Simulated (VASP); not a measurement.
# GaN (Cm) in VASP: single point with r2SCAN

Aim: the single point of GaN with r2SCAN.

Everything below comes from runs of VASP 6.6.1. Logs are shortened: lines on timing, memory, paths and dates and some standing lists are left out, and cuts for length are marked.

## 1. The cell of the first run

It takes space group Cm (No. 8, monoclinic). The conventional cell has a = 5.520 Å, b = 3.187 Å, c = 15.674 Å, α = 90.00°, β = 95.05°, γ = 90.00°. Ga (site symmetry m) has 4 N at 1.95 to 2.39 Å within 2.6 Å. Within 2.6 Å of Ga (site symmetry m) lie 4 N at 1.95 Å. Within 2.6 Å of Ga (site symmetry m) lie 4 N at 1.95 Å. Ga (site symmetry m) has 4 N at 1.95 Å within 2.6 Å. Within 2.6 Å of Ga (site symmetry m) lie 4 N at 1.95 Å. Within 2.6 Å of Ga (site symmetry m) lie 4 N at 1.95 Å. N (site symmetry m) has 4 Ga at 1.95 Å within 2.6 Å. N (site symmetry m) has 4 Ga at 1.95 Å within 2.6 Å.

## 2. Single point, r2SCAN (the part above a cut slid along it)

Contents of POSCAR:

```
GaN
1.0
    2.2535006075     -2.2535006075      0.0000000000
    2.2535006075      0.0000000000     -2.2535006075
   12.3942533412      7.3238769744      7.3238769744
Ga N
6 6
Direct
    0.6198166667      0.6198166667      0.0624666667
   -0.6718500000     -0.6718500000      0.8958000000
    0.1614833333      0.1614833333      0.2291333333
    0.2448166667      0.2448166667      0.5624666667
   -0.2968500000     -0.2968500000      0.3958000000
   -0.2135166667     -0.2135166667      0.7291333333
    0.3385666667      0.3385666667      0.4374666667
    0.7969000000      0.7969000000      0.2708000000
   -0.1197666667     -0.1197666667      0.6041333333
   -0.0364333333     -0.0364333333      0.9374666667
   -0.5781000000     -0.5781000000      0.7708000000
    0.2552333333      0.2552333333      0.1041333333
```

Contents of INCAR.step1:

```
SYSTEM = GaN
  ALGO = Normal
  EDIFF = 1E-4
  ENCUT = 520
  GGA = PE
  ISMEAR = 0
  LASPH = .True.
  LCHARG = .False.
  LREAL = .False.
  LWAVE = .True.
  NBANDS = 66
  NELM = 100
  PREC = Accurate
  SIGMA = 0.05
```

Contents of INCAR.step2:

```
SYSTEM = GaN
  ALGO = Normal
  EDIFF = 1E-6
  ENCUT = 520
  ISIF = 2
  ISMEAR = 0
  ISTART = 1
  LASPH = .True.
  LCHARG = .False.
  LMIXTAU = .True.
  LREAL = .False.
  LWAVE = .False.
  METAGGA = R2SCAN
  NBANDS = 66
  NELM = 100
  PREC = Accurate
  SIGMA = 0.05
```

Contents of KPOINTS:

```
k-points
0
Gamma
  10 10 2
  0 0 0
```

Potentials or basis: VASP PAW PBE potentials, release 64 (Ga_d, N).

On the command line:

```sh
$ cat potpaw_PBE.64/Ga_d/POTCAR potpaw_PBE.64/N/POTCAR > POTCAR
$ cp INCAR.step1 INCAR
$ mpirun -np 1 vasp_std > vasp.out
$ cp INCAR.step2 INCAR
$ mpirun -np 1 vasp_std > vasp.out
```

OUTCAR:

```text
SYSTEM = GaN
   EDIFF = 1E-6
   ENCUT = 520
   ISIF = 2
   ISMEAR = 0
   ISTART = 1
   LASPH = .True.
   LREAL = .False.
   METAGGA = R2SCAN
   NELM = 100
   PREC = Accurate

 ion  position               nearest neighbor table
   1  0.620  0.620  0.062-  12 1.95  12 1.95  12 1.95
   2  0.328  0.328  0.896-  10 1.95  11 1.95  10 1.95  10 1.95
   3  0.161  0.161  0.229-   8 1.95  12 1.95   8 1.95   8 1.95
   4  0.245  0.245  0.562-   9 1.95   9 1.95   7 1.95   9 1.95
   5  0.703  0.703  0.396-   7 1.95   8 1.95   7 1.95   7 1.95
   6  0.786  0.786  0.729-  11 1.95   9 1.95  11 1.95  11 1.95
   7  0.339  0.339  0.437-   5 1.95   4 1.95   5 1.95   5 1.95
   8  0.797  0.797  0.271-   3 1.95   5 1.95   3 1.95   3 1.95
   9  0.880  0.880  0.604-   4 1.95   4 1.95   6 1.95   4 1.95
  10  0.964  0.964  0.937-   2 1.95   2 1.95   2 1.95
  11  0.422  0.422  0.771-   6 1.95   2 1.95   6 1.95   6 1.95
  12  0.255  0.255  0.104-   1 1.95   1 1.95   3 1.95   1 1.95

  LATTYP: Found a base centered monoclinic cell.
 ALAT       =     5.5199266234
 B/A-ratio  =     0.5773502692
 C/A-ratio  =     2.8394541729
 COS(beta)  =    -0.0880450906

  Lattice vectors:

 A1 = (   2.2535006075,  -2.2535006075,   0.0000000000)
 A2 = (   2.2535006075,   0.0000000000,  -2.2535006075)
 A3 = (   7.8872521262,   9.5773775819,   9.5773775819)

Analysis of symmetry for initial positions (statically):
=====================================================================
 Subroutine PRICEL returns:
 Original cell was already a primitive cell.

 Routine SETGRP: Setting up the symmetry group for a
 base centered monoclinic supercell.

 Subroutine GETGRP returns: Found  2 space group operations
 (whereof  2 operations were pure point group operations)
 out of a pool of  4 trial point group operations.

The static configuration has the point symmetry C_1h.

Analysis of symmetry for dynamics (positions and initial velocities):
=====================================================================
 Subroutine PRICEL returns:
 Original cell was already a primitive cell.

 Routine SETGRP: Setting up the symmetry group for a
 base centered monoclinic supercell.

 Subroutine GETGRP returns: Found  2 space group operations
 (whereof  2 operations were pure point group operations)
 out of a pool of  4 trial point group operations.

The dynamic configuration has the point symmetry C_1h.

 Subroutine INISYM returns: Found  2 space group operations
 (whereof  2 operations are pure point group operations),
 and found     1 'primitive' translations

----------------------------------------------------------------------------------------

                                     Primitive cell

  volume of cell :     137.3265

  direct lattice vectors                    reciprocal lattice vectors
     2.253500607 -2.253500607  0.000000000     0.120183386 -0.323570655  0.120183386
     2.253500607  0.000000000 -2.253500607     0.120183386  0.120183386 -0.323570655
    12.394253341  7.323876974  7.323876974     0.036979503  0.036979503  0.036979503

  length of vectors
     3.186931122  3.186931122 16.152271164     0.365494270  0.365494270  0.064050379

  position of ions in fractional coordinates (direct lattice)
     0.619816667  0.619816667  0.062466667
     0.328150000  0.328150000  0.895800000
     0.161483333  0.161483333  0.229133333
     0.244816667  0.244816667  0.562466667
     0.703150000  0.703150000  0.395800000
     0.786483333  0.786483333  0.729133333
     0.338566667  0.338566667  0.437466667
     0.796900000  0.796900000  0.270800000
     0.880233333  0.880233333  0.604133333
     0.963566667  0.963566667  0.937466667
     0.421900000  0.421900000  0.770800000
     0.255233333  0.255233333  0.104133333

  ion indices of the primitive-cell ions
   primitive index   ion index
                 1           1
                 2           2
                 3           3
                 4           4
                 5           5
                 6           6
                 7           7
                 8           8
                 9           9
                10          10
                11          11
                12          12

----------------------------------------------------------------------------------------

 KPOINTS: k-points

Automatic generation of k-mesh.
 Grid dimensions read from file:
 generate k-points for:   10   10    2

 Generating k-lattice:

  Cartesian coordinates                     Fractional coordinates (reciprocal lattice)
     0.012018339 -0.032357065  0.012018339     0.100000000  0.000000000 -0.000000000
     0.012018339  0.012018339 -0.032357065     0.000000000  0.100000000 -0.000000000
     0.018489752  0.018489752  0.018489752     0.000000000  0.000000000  0.500000000

  Length of vectors
     0.036549427  0.036549427  0.032025189

  Shift w.r.t. Gamma in fractional coordinates (k-lattice)
     0.000000000  0.000000000  0.000000000

 Subroutine IBZKPT returns following result:
 ===========================================

 Found     62 irreducible k-points:

 Following reciprocal coordinates:
            Coordinates               Weight
  0.000000  0.000000  0.000000      1.000000
  0.100000  0.000000  0.000000      4.000000
  0.200000  0.000000  0.000000      4.000000
  0.300000  0.000000  0.000000      4.000000
  0.400000  0.000000  0.000000      4.000000
  0.500000  0.000000  0.000000      2.000000
[... 16 lines left out ...]
  0.300000  0.300000  0.000000      2.000000
  0.400000  0.300000  0.000000      4.000000
 [... further k-points ...]
   k-points           NKPTS =     62   k-points in BZ     NKDIM =     62   number of bands    NBANDS=     66
   number of dos      NEDOS =    301   number of ions     NIONS =     12
   total plane-waves  NPLWV =  69120
   dimension x,y,z NGX =    24 NGY =   24 NGZ =  120
   dimension x,y,z NGXF=    48 NGYF=   48 NGZF=  240
   ions per type =               6   6
   NGX,Y,Z   is equivalent  to a cutoff of  12.52, 12.52, 12.35 a.u.
   NGXF,Y,Z  is equivalent  to a cutoff of  25.04, 25.04, 24.70 a.u.
 SYSTEM =  GaN
   PREC   = accura    normal or accurate (medium, high low for compatibility)
   ISTART =      1    job   : 0-new  1-cont  2-samecut
   ICHARG =      0    charge: 1-file 2-atom 10-const
   ISPIN  =      1    spin polarized calculation?
   LNONCOLLINEAR =      F non collinear calculations
   LSORBIT =      F    spin-orbit coupling
   LASPH  =      T    aspherical Exc in radial PAW
   ENCUT  =  520.0 eV  38.22 Ry    6.18 a.u.   5.93  5.93 30.03*2*pi/ulx,y,z
   NELM   =    100;   NELMIN=  2; NELMDL=  0     # of ELM steps
   EDIFF  = 0.1E-05   stopping-criterion for ELM
   LREAL  =      F    real-space projection
   EDIFFG = 0.1E-04   stopping-criterion for IOM
   NSW    =      0    number of steps for IOM
   IBRION =     -1    ionic relax: 0-MD 1-quasi-New 2-CG
   NFREE  =      0    steps in history (QN), initial steepest desc. (CG)
   ISIF   =      2    stress and relaxation
   ISYM   =      2    0-nonsym 1-usesym 2-fastsym
   POTIM  = 0.5000    time-step for ionic-motion
   TEBEG  =    0.0;   TEEND  =   0.0 temperature during run
   PSTRESS=    0.0 pullay stress
   NELECT =     108.0000    total number of electrons
   NUPDOWN=      -1.0000    fix difference up-down
   EMIN   =  10.00;   EMAX   =-10.00  energy-range for DOS
   EFERMI =   0.00;   METHOD = LEGACY
   ISMEAR =     0;   SIGMA  =   0.05  broadening in eV -4-tet -1-fermi 0-gaus
   EFERMI_NEDOS =   21; number of points for ismear=-14 and -15
   IALGO  =     38    algorithm
   IMIX   =      4    mixing-type and parameters
     AMIX     =   0.40;   BMIX     =  1.00
     AMIX_MAG =   1.60;   BMIX_MAG =  1.00
  volume/ion in A,a.u.               =      11.44        77.23
  Fermi-wavevector in a.u.,A,eV,Ry     =   1.511117  2.855596 31.068543  2.283473
  Thomas-Fermi vector in A             =   2.621216
   LORBIT       =      0    0 simple, 1 ext, 2 COOP (PROOUT), +10 PAW based schemes
   METAGGA = R2SCAN    functional components
   LHFCALC =     F    Hartree Fock is set to
   AEXX    =    0.0000 exact exchange contribution
   IVDW    =     0    specifies the selected vdW correction
   LEPSILON=     F    determine dielectric tensor
   LRPA    =     F    only Hartree local field effects (RPA)
 non-spin polarized calculation
 Gauss-broadening in eV      SIGMA  =   0.05
  energy-cutoff  :      520.00
  volume of cell :      137.33
 maximum number of plane-waves:      3726
   NGX = 11   NGY = 11   NGZ = 59

 number of electron     107.9999966 magnetization

 Free energy of the ion-electron system (eV)
  ---------------------------------------------------
  ext. energy  EPLUGINS =         0.00000000
  ---------------------------------------------------
  free energy    TOTEN  =      -130.27982846 eV

  energy without entropy =     -130.27982846  energy(sigma->0) =     -130.27982846

 E-fermi :   5.5386     XC(G=0): -12.6603

 val. band max:        5.2454236102   @ k =   0.0000   0.0000   0.0000
 cond. band min:       6.9724027638   @ k =   0.0000   0.0000   0.0000
 fundamental gap:      1.7269791537
 Fermi energy:         5.5385698605

 k-point     1 :       0.0000    0.0000    0.0000
  band No.  band energies     occupation
      1     -11.8437      2.00000
      2     -11.4997      2.00000
      3     -11.3000      2.00000
      4     -10.9826      2.00000
      5     -10.7483      2.00000
      6     -10.3613      2.00000
[... 58 lines left out ...]
     65      15.0490      0.00000
     66      15.1534      0.00000

 k-point     2 :       0.1000    0.0000    0.0000
  band No.  band energies     occupation
      1     -11.7523      2.00000
      2     -11.4242      2.00000
      3     -11.2186      2.00000
      4     -10.9360      2.00000
      5     -10.7012      2.00000
      6     -10.3224      2.00000
[... 1507 lines left out ...]
     65      13.8283      0.00000
     66      14.3534      0.00000

 k-point    24 :       0.4000    0.3000    0.0000
  band No.  band energies     occupation
      1     -11.1567      2.00000
      2     -10.9263      2.00000
      3     -10.7481      2.00000
      4     -10.5802      2.00000
      5     -10.3967      2.00000
      6     -10.0530      2.00000
[... 58 lines left out ...]
     65      13.9037      0.00000
     66      14.2109      0.00000

 [... further k-points ...]
[... 5 lines left out ...]
  --------------------------------------------------------------------------------------
  -------------------------------------------------------------------------------------
  Total       -1.1521030     -1.4333097     -1.4333097      1.5461813     -1.1428267      1.5461150
  in kB      -13.4414962    -16.7223123    -16.7223123     18.0391764    -13.3332696     18.0384027
  external PRESSURE =     -15.6287070 kB  Pullay stress =       0.0000000 kB

 VOLUME and BASIS-vectors are now :
 -----------------------------------------------------------------------------
  energy-cutoff  :      520.00
  volume of cell :      137.33
      direct lattice vectors                 reciprocal lattice vectors
     2.253500607 -2.253500607  0.000000000     0.120183386 -0.323570655  0.120183386
     2.253500607  0.000000000 -2.253500607     0.120183386  0.120183386 -0.323570655
    12.394253341  7.323876974  7.323876974     0.036979503  0.036979503  0.036979503

 POSITION                                       TOTAL-FORCE (eV/Angst)
 -----------------------------------------------------------------------------------
      3.56774     -0.93926     -0.93926         0.310551     -0.636240     -0.636240
     12.58174      5.82124      5.82124         0.060290     -0.220661     -0.220661
      3.56774      1.31424      1.31424         0.095528      0.117226      0.117226
      8.07474      3.56774      3.56774         0.088205      0.093633      0.093633
      8.07474      1.31424      1.31424         0.090813      0.094127      0.094127
     12.58174      3.56774      3.56774         0.101760      0.096160      0.096160
      6.94799      2.44099      2.44099        -0.088452     -0.095587     -0.095587
      6.94799      0.18749      0.18749        -0.065287     -0.089515     -0.089515
     11.45499      2.44099      2.44099        -0.095252     -0.095051     -0.095051
     15.96200      4.69449      4.69449        -0.217015      0.848630      0.848630
     11.45499      4.69449      4.69449        -0.189681     -0.102487     -0.102487
      2.44099      0.18749      0.18749        -0.091460     -0.010235     -0.010235
 -----------------------------------------------------------------------------------
    total drift:                               -0.153754     -0.054675     -0.054675

  FREE ENERGIE OF THE ION-ELECTRON SYSTEM (eV)
  ---------------------------------------------------
  free  energy   TOTEN  =      -130.2798284586 eV

  energy  without entropy=     -130.2798284586  energy(sigma->0) =     -130.27982846
```

It took 16 min on 1 thread of Intel Xeon 6975P-C (Granite Rapids), shared host; peak memory 0.52 GiB.

Results:

| Item | Value |
| --- | --- |
| Free energy | -130.2798 eV |
| Pressure | -1.6 GPa |
| Largest force | 1.220 eV/Å |
| Band gap on the k mesh | 1.73 eV |

Forces in eV/Å, atoms in the order of the input:
```
Ga   0.311 -0.636 -0.636
Ga   0.060 -0.221 -0.221
Ga   0.096  0.117  0.117
Ga   0.088  0.094  0.094
Ga   0.091  0.094  0.094
Ga   0.102  0.096  0.096
N   -0.088 -0.096 -0.096
N   -0.065 -0.090 -0.090
N   -0.095 -0.095 -0.095
N   -0.217  0.849  0.849
N   -0.190 -0.102 -0.102
N   -0.091 -0.010 -0.010
```

Stress tensor (GPa, compression positive):
```
-1.34  1.80  1.80
 1.80 -1.67 -1.33
 1.80 -1.33 -1.67
```

Levels at points of the mesh, in eV from the valence-band top:
| k point | band 52 | band 53 | band 54 | band 55 | band 56 | band 57 |
| --- | --- | --- | --- | --- | --- | --- |
| (0.00, 0.00, 0.00) | -0.11 | -0.03 | 0.00 | 1.73 | 3.39 | 3.55 |
| (0.50, 0.00, 0.00) | -1.66 | -1.20 | -1.09 | 3.40 | 3.94 | 4.28 |
| (0.50, 0.50, 0.00) | -1.62 | -1.10 | -0.78 | 2.92 | 4.13 | 4.53 |
| (0.00, 0.00, 0.50) | -0.33 | -0.07 | 0.00 | 2.30 | 2.59 | 4.23 |
| (0.50, 0.00, 0.50) | -1.51 | -1.21 | -0.99 | 3.36 | 3.73 | 4.74 |
| (0.50, 0.50, 0.50) | -1.45 | -1.14 | -0.84 | 2.97 | 3.82 | 4.91 |

Caveat: the cell differs from its parent crystal (the part above a cut slid along it); the PAW data sets were made with another functional, which shifts forces and pressure a little.
